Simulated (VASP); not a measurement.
# A VASP study of Co3Sn2S2 (r2SCAN): structure first, properties next, part 2 of 2

Aim: relax Co3Sn2S2 with r2SCAN, compute its properties on that cell and hold them against experiment. The start is a cell from a database of measured crystal structures.

VASP 6.6.1; r2SCAN, spin-polarised from a ferromagnetic start; plane waves and PAW (Co, Sn_d, S).

Still holding for the runs below: The magnetic state follows from one typed start and may not be the lowest.

So far. Step 3 (Single point with fields (r2SCAN)): In this run the pressure is -0.08 GPa, small enough to go on. Step 4 (Band structure (r2SCAN)): There is no gap at this level; the bands overlap by 0.09 eV.

**5. Density of states (r2SCAN)**

Here the states are counted by energy and projected on the atoms. The mesh is finer than in the run before.

Input file INCAR:

```
SYSTEM = Co3Sn2S2
PREC = Accurate
ENCUT = 400
EDIFF = 1E-06
NELM = 100
ISMEAR = -5
SIGMA = 0.05
LREAL = .FALSE.
ALGO = Normal
METAGGA = R2SCAN
LASPH = .TRUE.
NBANDS = 57
ISPIN = 2
MAGMOM = 0.428 0.428 0.428 -0.046 -0.058 -0.011 -0.011
LMAXMIX = 4
LORBIT = 11
LWAVE = .FALSE.
LCHARG = .FALSE.
KPAR = 4
NEDOS = 2001
```

Input file POSCAR:

```
Co3Sn2S2
1.0
    2.6813236735      1.5480629447      4.3361437260
   -2.6813236735      1.5480629447      4.3361437260
    0.0000000000     -3.0961258894      4.3361437260
Co Sn S
3 2 2
Direct
    0.0000000000      0.0000000000      0.5000000000
    0.5000000000      0.0000000000      0.0000000000
    0.0000000000      0.5000000000      0.0000000000
    0.5000000000      0.5000000000      0.5000000000
    0.0000000000      0.0000000000      0.0000000000
    0.2804100339      0.2804100339      0.2804100339
    0.7195899661      0.7195899661      0.7195899661
```

Input file KPOINTS:

```
Automatic mesh
0
Gamma
7 7 7
0 0 0
```

The projector-augmented-wave data sets are Co, Sn_d and S (PBE family, release 64).

Started as:

```console
$ mpirun -np 4 vasp_std
```

The job ended after 2.9 min (4 MPI ranks of Intel Xeon 6975P-C (Granite Rapids), shared host; peak memory 1.7 GiB).

With tetrahedra the forces and stress of a metal are not exact derivatives of the energy.

This step gave:

```yaml
electronic_steps: 18
irreducible_k_points: 44
free_energy_toten: -107.3042 eV
fermi_energy: 9.701 eV
pressure: -0.05173 GPa
dos_at_the_fermi_level: 0.3115 states/eV/cell
```

The density of states has structure finer than the step of the table below, so its rows give means over 1 eV, whole bins alone (the curve runs from -12.0 to 4.13 eV). Peaks (eV: height): total up -3.1: 8.03, -1.3: 12.2, -1.0: 6.78, -0.8: 7.09; total down -2.9: 5.50, -1.3: 6.19, -1.1: 9.99, -0.7: 9.04; Co d up -3.1: 5.36, -1.3: 10.4, -1.0: 5.79, -0.8: 5.73; Co d down -1.7: 3.93, -1.3: 5.00, -1.1: 8.39, -0.7: 7.70; S p up -6.5: 0.677, -5.9: 0.554, -5.4: 0.811, -4.3: 1.38.

States under -12.0 eV and over 4.1 eV are left out. The density of states by energy, zero at the Fermi level; means over each step; 7 of 14 lines; values in states/eV/cell:

```
energy (eV)  total up  total down  Co d up  Co d down   S p up  S p down  Sn p up
        -11         0           0        0          0        0         0        0
        -10    0.0739       0.177   8.0e-4    0.00241  0.00707    0.0157   3.7e-4
         -9      1.29        1.27   0.0569     0.0546    0.102    0.0975   0.0145
         -8     0.569       0.494   0.0338     0.0289   0.0546    0.0446   0.0118
         -7     0.953       0.919    0.133      0.112    0.247     0.240   0.0670
         -6      1.47        1.44    0.269      0.220    0.377     0.379   0.0831
         -5      2.16        2.00    0.543      0.423    0.558     0.537   0.0924
         -4      2.22        2.27    0.758      0.629    0.552     0.650    0.131
         -3      3.82        2.37     2.51       1.18   0.0879     0.101    0.392
         -2      3.43        3.41     2.64       2.53    0.129    0.0934    0.120
         -1      5.00        6.08     4.15       4.97    0.199     0.197   0.0863
          0      1.96       0.571     1.34      0.387    0.149    0.0327   0.0730
          1     0.978        2.51    0.443       1.81   0.0858     0.157    0.116
          2      1.65        1.68    0.566      0.736    0.162     0.138    0.319
          3      1.28        1.49    0.313      0.460    0.139     0.156    0.337
```

The finer mesh and the other smearing move the Fermi level by -0.00 eV from the 5×5×5 run, a small shift, which tests the Fermi level alone. Of the states within 0.3 eV of the Fermi level, the largest shares in the PAW spheres are Co d 68 % and S p 8 %. The rest lies in smaller channels or between the spheres.

**6. Vibrations at Γ (r2SCAN)**

Zone-centre modes test whether the atoms sit at a minimum within this cell. IBRION = 6 takes the force constants from differences of forces between displaced cells, so the forces must be tight.

Input file INCAR:

```
SYSTEM = Co3Sn2S2
PREC = Accurate
ENCUT = 400
EDIFF = 1E-08
NELM = 100
ISMEAR = 1
SIGMA = 0.2
LREAL = .FALSE.
ALGO = Normal
METAGGA = R2SCAN
LASPH = .TRUE.
NBANDS = 46
ISPIN = 2
MAGMOM = 0.428 0.428 0.428 -0.046 -0.058 -0.011 -0.011
LMAXMIX = 4
LORBIT = 11
LWAVE = .FALSE.
LCHARG = .FALSE.
KPAR = 4
IBRION = 6
NFREE = 2
POTIM = 0.015
ISIF = 2
NSW = 1
```

POSCAR is that of step 5.

KPOINTS is that of step 5.

Started as:

```console
$ mpirun -np 4 vasp_std
```

The job ended after 64 min (4 MPI ranks; peak memory 5.6 GiB; 4.2 h of CPU time).

The last energy, forces, stress and levels in OUTCAR belong to the last displaced cell, not to the cell of POSCAR.

This step gave:

```
bands                     : 46
pressure of the cell      : -0.08283 GPa
largest force of the cell : 0.01970 eV/Å
```

Modes at Γ, with each element's share of the kinetic energy:

```
mode  frequency (cm⁻¹)  symmetry  Co %  Sn %  S %
   1              -0.6  acoustic    37    50   13
   2              -0.4  acoustic    37    50   13
   3              -0.4  acoustic    37    50   13
   4              84.3       A2u    13    85    2
   5             108.3        Eu    10    88    2
   6             108.3        Eu    10    88    2
   7             119.7       A1u   100     0    0
   8             157.8        Eu    38    54    8
   9             157.8        Eu    38    54    8
  10             164.8        Eu    79     3   18
  11             164.8        Eu    79     3   18
  12             179.2       A2u    25    61   13
  13             247.9        Eu    86     5    9
  14             247.9        Eu    86     5    9
  15             270.0       A2u    80     3   16
  16             320.7        Eg     0     0  100
  17             320.7        Eg     0     0  100
  18             395.0        Eu    50     0   50
  19             395.0        Eu    50     0   50
  20             416.3       A1g     0     0  100
  21             427.6       A2u    45     0   55
```

Displacements in mode 4 (84.3 cm⁻¹), the largest set to 1:
```
Co1  0.00 -0.07  0.33
Co2  0.06  0.04  0.33
Co3 -0.06  0.04  0.33
Sn4  0.00  0.00 -1.00
Sn5  0.00  0.00  0.40
S6   0.00  0.00  0.22
S7   0.00  0.00  0.22
```

Displacements in mode 6 (108.3 cm⁻¹), the largest set to 1:
```
Co1  0.00  0.24  0.01
Co2 -0.05  0.33 -0.01
Co3  0.05  0.33 -0.01
Sn4  0.00  0.46  0.00
Sn5  0.00 -1.00  0.00
S6   0.00  0.20  0.00
S7   0.00  0.20  0.00
```

The three acoustic modes lie within 0.6 cm⁻¹ of zero, and all others are real. By the characters of their eigenvectors the optical modes sort into (cm⁻¹) Raman active: Eg 321, A1g 416; infrared active: A2u 84, Eu 108, Eu 158, Eu 165, A2u 179, Eu 248, A2u 270, Eu 395, A2u 428; silent: A1u 120. With a centre of inversion no mode is active in both.

**7. Volume scan with r2SCAN**

An equation of state needs energies on both sides of the minimum, all on one mesh and cutoff.

Edit INCAR of step 6 so:

```diff
@@ -3,6 +3,6 @@
 ENCUT = 400
-EDIFF = 1E-08
+EDIFF = 1E-06
 NELM = 100
-ISMEAR = 1
-SIGMA = 0.2
+ISMEAR = 0
+SIGMA = 0.05
 LREAL = .FALSE.
@@ -19,6 +19,2 @@
 KPAR = 4
-IBRION = 6
-NFREE = 2
-POTIM = 0.015
 ISIF = 2
-NSW = 1
```

Edit POSCAR of step 6 so:

```diff
@@ -2,5 +2,5 @@
 1.0
-    2.6813236735      1.5480629447      4.3361437260
-   -2.6813236735      1.5480629447      4.3361437260
-    0.0000000000     -3.0961258894      4.3361437260
+    2.6265874235      1.5164609560      4.2476261594
+   -2.6265874235      1.5164609560      4.2476261594
+    0.0000000000     -3.0329219121      4.2476261594
 Co Sn S
```

Input file KPOINTS:

```
Automatic mesh
0
Gamma
5 5 5
0 0 0
```

Started as:

```console
$ mpirun -np 4 vasp_std
```

It took 73 s on 4 MPI ranks; peak memory 1.2 GiB; 4.8 min of CPU time.

The scan keeps the cell's shape and the fractional positions fixed.

Numbers from this step:

```yaml
electronic_steps: 17
irreducible_k_points: 19
free_energy_toten: -107.1085 eV
energy_at_zero_smearing: -107.1073 eV
fermi_energy: 10.69 eV
pressure: 9.799 GPa
```

Force by atom:

```
atom  x (eV/Å)  y (eV/Å)  z (eV/Å)   size
 Co1     0.000     0.000     0.000  0.000
 Co2     0.000     0.000     0.000  0.000
 Co3     0.000     0.000     0.000  0.000
 Sn4     0.000     0.000     0.000  0.000
 Sn5     0.000     0.000     0.000  0.000
  S6     0.000     0.000     0.866  0.866
  S7     0.000     0.000    -0.866  0.866
```

The pressure here is 9.80 GPa.

**8. Volume scan with r2SCAN (run 2)**

INCAR is that of step 7.

Edit POSCAR of step 7 so:

```diff
@@ -2,5 +2,5 @@
 1.0
-    2.6265874235      1.5164609560      4.2476261594
-   -2.6265874235      1.5164609560      4.2476261594
-    0.0000000000     -3.0329219121      4.2476261594
+    2.6450851275      1.5271406104      4.2775400052
+   -2.6450851275      1.5271406104      4.2775400052
+    0.0000000000     -3.0542812208      4.2775400052
 Co Sn S
```

KPOINTS is that of step 7.

Started as:

```console
$ mpirun -np 4 vasp_std
```

Run time: 73 s. Hardware: 4 MPI ranks; peak memory 1.3 GiB.

This step gave:

```
free energy (TOTEN)     : -107.2185 eV
energy at zero smearing : -107.2173 eV
Fermi energy            : 10.35 eV
pressure                : 6.122 GPa
```

Force by atom:

```
atom  x (eV/Å)  y (eV/Å)  z (eV/Å)   size
 Co1     0.000     0.000     0.000  0.000
 Co2     0.000     0.000     0.000  0.000
 Co3     0.000     0.000     0.000  0.000
 Sn4     0.000     0.000     0.000  0.000
 Sn5     0.000     0.000     0.000  0.000
  S6     0.000     0.000     0.551  0.551
  S7     0.000     0.000    -0.551  0.551
```

The pressure falls from 9.80 to 6.12 GPa.

The run ends at a pressure of 6.12 GPa, with forces up to 0.55 eV/Å.

**9. Volume scan with r2SCAN (run 3)**

INCAR is that of step 8.

Edit POSCAR of step 8 so:

```diff
@@ -2,5 +2,5 @@
 1.0
-    2.6450851275      1.5271406104      4.2775400052
-   -2.6450851275      1.5271406104      4.2775400052
-    0.0000000000     -3.0542812208      4.2775400052
+    2.6633276704      1.5376729475      4.3070412134
+   -2.6633276704      1.5376729475      4.3070412134
+    0.0000000000     -3.0753458949      4.3070412134
 Co Sn S
```

KPOINTS is that of step 8.

Started as:

```console
$ mpirun -np 4 vasp_std
```

Run time: 85 s. Hardware: 4 MPI ranks; peak memory 1.2 GiB; 5.6 min of CPU time.

The pressure falls from 6.12 to 2.86 GPa.

The run ends at a pressure of 2.86 GPa, with forces up to 0.26 eV/Å.

**10. Volume scan with r2SCAN (run 4)**

INCAR is that of step 9.

Edit POSCAR of step 9 so:

```diff
@@ -2,5 +2,5 @@
 1.0
-    2.6633276704      1.5376729475      4.3070412134
-   -2.6633276704      1.5376729475      4.3070412134
-    0.0000000000     -3.0753458949      4.3070412134
+    2.6813236735      1.5480629447      4.3361437260
+   -2.6813236735      1.5480629447      4.3361437260
+    0.0000000000     -3.0961258894      4.3361437260
 Co Sn S
```

KPOINTS is that of step 9.

Started as:

```console
$ mpirun -np 4 vasp_std
```

Run time: 74 s. Hardware: 4 MPI ranks; peak memory 1.3 GiB; 4.8 min of CPU time.

The pressure falls from 2.86 to -0.04 GPa.

The run ends at a pressure of -0.04 GPa, with forces up to 0.0069 eV/Å.

**11. Volume scan with r2SCAN (run 5)**

INCAR is that of step 10.

Edit POSCAR of step 10 so:

```diff
@@ -2,5 +2,5 @@
 1.0
-    2.6813236735      1.5480629447      4.3361437260
-   -2.6813236735      1.5480629447      4.3361437260
-    0.0000000000     -3.0961258894      4.3361437260
+    2.6990813014      1.5583153160      4.3648607465
+   -2.6990813014      1.5583153160      4.3648607465
+    0.0000000000     -3.1166306319      4.3648607465
 Co Sn S
```

KPOINTS is that of step 10.

Started as:

```console
$ mpirun -np 4 vasp_std
```

Elapsed: 72 s, on 4 MPI ranks; peak memory 1.3 GiB; 4.8 min of CPU time.

The pressure falls from -0.04 to -2.61 GPa.

The run ends at a pressure of -2.61 GPa, with forces up to 0.25 eV/Å.

**12. Volume scan with r2SCAN (run 6)**

INCAR is that of step 11.

Edit POSCAR of step 11 so:

```diff
@@ -2,5 +2,5 @@
 1.0
-    2.6990813014      1.5583153160      4.3648607465
-   -2.6990813014      1.5583153160      4.3648607465
-    0.0000000000     -3.1166306319      4.3648607465
+    2.7166082945      1.5684345301      4.3932047923
+   -2.7166082945      1.5684345301      4.3932047923
+    0.0000000000     -3.1368690603      4.3932047923
 Co Sn S
```

KPOINTS is that of step 11.

Started as:

```console
$ mpirun -np 4 vasp_std
```

The job ended after 71 s (4 MPI ranks; peak memory 1.3 GiB).

The pressure falls from -2.61 to -4.89 GPa.

The run ends at a pressure of -4.89 GPa, with forces up to 0.48 eV/Å.

**13. Volume scan with r2SCAN (run 7)**

A prediction first. A parabola through the 6 pressures of evenly scaled cells so far, P = -0.05 -137.1 t +353 t² GPa with t = ln(V/V₁) and V₁ the volume at scale 1, gives -6.84 GPa at t = +0.0583.

INCAR is that of step 12.

Edit POSCAR of step 12 so:

```diff
@@ -2,5 +2,5 @@
 1.0
-    2.7166082945      1.5684345301      4.3932047923
-   -2.7166082945      1.5684345301      4.3932047923
-    0.0000000000     -3.1368690603      4.3932047923
+    2.7339119986      1.5784248283      4.4211877429
+   -2.7339119986      1.5784248283      4.4211877429
+    0.0000000000     -3.1568496567      4.4211877429
 Co Sn S
```

KPOINTS is that of step 12.

Started as:

```console
$ mpirun -np 4 vasp_std
```

Run time: 73 s. Hardware: 4 MPI ranks; peak memory 1.3 GiB.

The pressure falls from -4.89 to -6.92 GPa. The parabola predicted -6.84 GPa, +0.08 GPa off.

**14. Comparing the runs**

Times are for 4 MPI ranks of Intel Xeon 6975P-C (Granite Rapids), shared host. Results by setting:

```
no.  volume scale  energy above the lowest point (meV/atom)  pressure (GPa)  time  memory (GiB)
  1          0.94                                     27.92           9.799  73 s           1.2
  2          0.96                                     12.21           6.122  73 s           1.3
  3          0.98                                      3.15           2.858  85 s           1.2
  4             1                                         0        -0.03804  74 s           1.3
  5          1.02                                      2.19          -2.612  72 s           1.3
  6          1.04                                         9          -4.894  71 s           1.3
  7          1.06                                     19.98          -6.916  73 s           1.3
```

**15. Fit for r2SCAN**

This step: Birch-Murnaghan fit, r2SCAN; plane waves and PAW (VASP 6.6.1).

This step runs nothing: it gathers the runs above.

Numbers from this step:

- pressure derivative of the bulk modulus: 4.923
- r.m.s. error of the fit: 1.37e-5 eV/atom
- minimum inside the sampled range: yes
- bulk modulus: 135.6 GPa
- equilibrium volume of the fit: 15.45 Å³/atom

Energy above the fitted minimum against volume:

```
volume (Å³/atom)  energy above the fitted minimum (eV/atom)
          14.502                                     0.0279
          14.810                                     0.0122
          15.119                                    0.00314
          15.428                                    -1.3e-5
          15.736                                    0.00218
          16.045                                    0.00899
          16.353                                     0.0200
```

The fitted volume lies +0.15 % from the relaxed one. At a finite cutoff and mesh the minimum of the energy and the zero of the stress don't quite coincide, and the relaxation stops at a threshold. The atoms bear forces along the scan, since they were held; freeing them would lower the modulus.

**16. Results**

```yaml
relaxed_volume: 15.43 Å³/atom
relaxed_conventional_cell_a_b_c: 5.363, 5.363, 13.008 Å; angles 90.0, 90.0, 120.0°
space_group_after_relaxing_within_0p02_a: R-3m (No. 166)
moment_of_the_cell_7x7x7_mesh: 1 μB
largest_site_moment_7x7x7_mesh: 0.426 μB on Co1
band_gap: none; bands overlap by 0.09 eV
dos_at_the_fermi_level: 0.312 states/eV/cell
highest_zone_centre_mode: 428 cm⁻¹
bulk_modulus_from_the_fit: 136 GPa
volume_from_the_fit: 15.5 Å³/atom
```

What this shows: With r2SCAN, Co3Sn2S2 relaxes to 15.43 Å³/atom in space group R-3m, has bands that overlap by only 0.09 eV (a semimetal, or a small gap that this level closes), keeps moments of up to 0.426 μB (7×7×7 mesh) and has a bulk modulus of 136 GPa at fixed shape and positions, an upper bound. Against the listed cell the volume lies -0.7 % (a +0.1 %, c -0.9 %). Band structure (r2SCAN), spin up: Of the bands kept, 3 cross the Fermi level on this path. Band structure (r2SCAN), spin down: On this path the gap is indirect, 0.67 eV, with the valence top between L and B1 and the conduction bottom between Γ and X. The least direct gap is 0.73 eV. Vibrations at Γ (r2SCAN): The highest mode in this list at Γ, 427.6 cm⁻¹, has its largest share on S (55 % of the kinetic energy). Spin-orbit coupling is left out, and with elements this heavy it would split and shift bands near the Fermi level. Only the typed magnetic starts were tried, so the magnetic ground state may differ and with it the other results. Modes at Γ alone can't show that the crystal is stable at other wave vectors. No search among competing phases was made, and a listed structure need not be the one stable at ambient conditions. All values are for a static lattice at zero temperature.

Calculation against experiment:

| quantity | measured | r2SCAN |
| --- | --- | --- |
| lattice constant a (Å) | 5.359 | 5.363 (+0.1 %) |
| lattice constant c (Å) | 13.115 | 13.008 (-0.8 %) |
| moment of Co (spin part, within the PAW sphere) (μB) | 0.28 | 0.43 (+52.1 %) |

Measured values from arxiv:2102.07050 (2021) and arxiv:2006.07339 (2020).

**Verdict.** The lattice constant a is off by +0.1 %. The lattice constant c is off by -0.8 %. The moment of Co is off by +52.1 %. Zero-point motion and thermal expansion (measured at up to 10 K) are not in the computed lattice constants.

[Lines on the potential files, build, host, timing and source positions are cut from VASP's logs without a mark.]

[Logs are printed without paths, hosts, clocks, repeated set-up lines and the standing remarks that a program may print on its own settings, such as how far it seeks lower states.]

[Hosts, paths, dates, database ids (printed as entryN), source tags and the programs' standing remarks are cut or masked in the printed files.]

[A measured line is paired with the nearest computed mode of its activity, which favours agreement.]

[In band tables of VASP the shares of atoms and orbitals are scaled to a sum of 1 inside the atoms' spheres.]
